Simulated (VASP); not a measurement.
Zr2Al, 12 atoms in the cell. The cell holds a slab with vacuum, 12 atoms: a = 4.900 Å, b = 4.900 Å, c = 25.387 Å, α = 90.00°, β = 90.00°, γ = 120.00°.  The cell isn't the ideal one: the (0 0 1) slab of Zr2Al, cut from the database cell, not relaxed.

- Program: VASP 6.6.1
- Task: relaxation of the atoms
- Functional: PBE
- Dispersion: TS
- Potentials or basis: VASP PAW PBE potentials, release 64 (Zr_sv, Al)
- Cutoff: 520 eV
- k mesh: 6 × 6 × 1
- Occupations: gaussian, width 0.05 eV
- Spin: no spin polarisation
- Dipole correction: yes
- Atoms held fixed (from 0): [0, 8, 1, 2, 9, 3]
- Further INCAR settings: ALGO = Normal; EDIFF = 1e-06; IBRION = 2; EDIFFG = -0.01; NSW = 60

Potentials or basis: VASP PAW PBE potentials, release 64 (Zr_sv, Al).

Run with:

```console
$ cat potpaw_PBE.64/Zr_sv/POTCAR potpaw_PBE.64/Al/POTCAR > POTCAR
$ mpirun -np 1 vasp_std > vasp.out
```

Hardware: 1 thread of Intel(R) Xeon(R) 6975P-C (Granite Rapids), on a shared host.

Q: How long does it take, and how much memory?

A: It took 49 min on 1 thread of Intel(R) Xeon(R) 6975P-C (Granite Rapids), with other jobs on the host, peak memory 0.7 GiB. Counts: scf iterations 244, k points 7, ion steps 18.
